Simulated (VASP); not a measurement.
Crystal: RuRh.

```xyz
2
Lattice="2.7094 0.0000 0.0000 -1.3547 2.3464 0.0000 0.0000 0.0000 4.2984" Properties=species:S:1:pos:R:3 pbc="T T T"
Ru    0.0000    0.0000    2.1492
Rh    1.3547    0.7821    0.0000
```

The cell comes from a database or a generator and needn't be the stable form of this composition.

| Property | Result |
| --- | --- |
| Program | VASP 6.6.1 |
| Task | relaxation of cell and atoms |
| Functional | PBE |
| Potentials or basis | VASP PAW PBE potentials, release 64 (Ru_pv, Rh_pv) |
| Cutoff | 600 eV |
| k mesh | 18 × 18 × 10 |
| Occupations | gaussian, width 0.1 eV |
| Spin | no spin polarisation |

At the start: pressure 5.0 GPa; volume 13.66 Å³/atom.

Problem. How do energy, volume and symmetry change on relaxing?

Solution. Over 6 steps the energy falls by 3.7 meV/atom and the volume is 13.89 Å³/atom (+1.7 %); space group P-6m2 (No. 187, to 0.05 Å).

Step by step:
```tsv
step	energy change (eV)	largest force (eV/Å)	pressure (GPa)	volume (Å³)
1	0.0000	0.0000	5.00	27.33
2	0.0398	0.0000	-11.35	29.05
3	-0.0073	0.0000	-0.13	27.80
4	-0.0073	0.0000	-0.01	27.79
5	-0.0074	0.0000	0.05	27.78
6	-0.0074	0.0000	0.03	27.78
```

Final structure:
```cif
data_structure
_symmetry_space_group_name_H-M 'P 1'
_symmetry_Int_Tables_number 1
_cell_length_a 2.7212
_cell_length_b 2.7212
_cell_length_c 4.3324
_cell_angle_alpha 90.000
_cell_angle_beta 90.000
_cell_angle_gamma 120.000
_cell_volume 27.78
loop_
_atom_site_label
_atom_site_type_symbol
_atom_site_fract_x
_atom_site_fract_y
_atom_site_fract_z
_atom_site_occupancy
Ru1 Ru 0.00000 0.00000 0.50000 1
Rh1 Rh 0.66667 0.33333 0.00000 1
```

Time and hardware: the PBE cell relaxation behind this (2 atoms in its input) needed 8.5 min of wall time on one MPI rank of Intel Xeon Platinum 8488C (Sapphire Rapids). Launch command: `mpirun -np 1 vasp_std > vasp.out`. The host was shared with other jobs, which can slow a run.
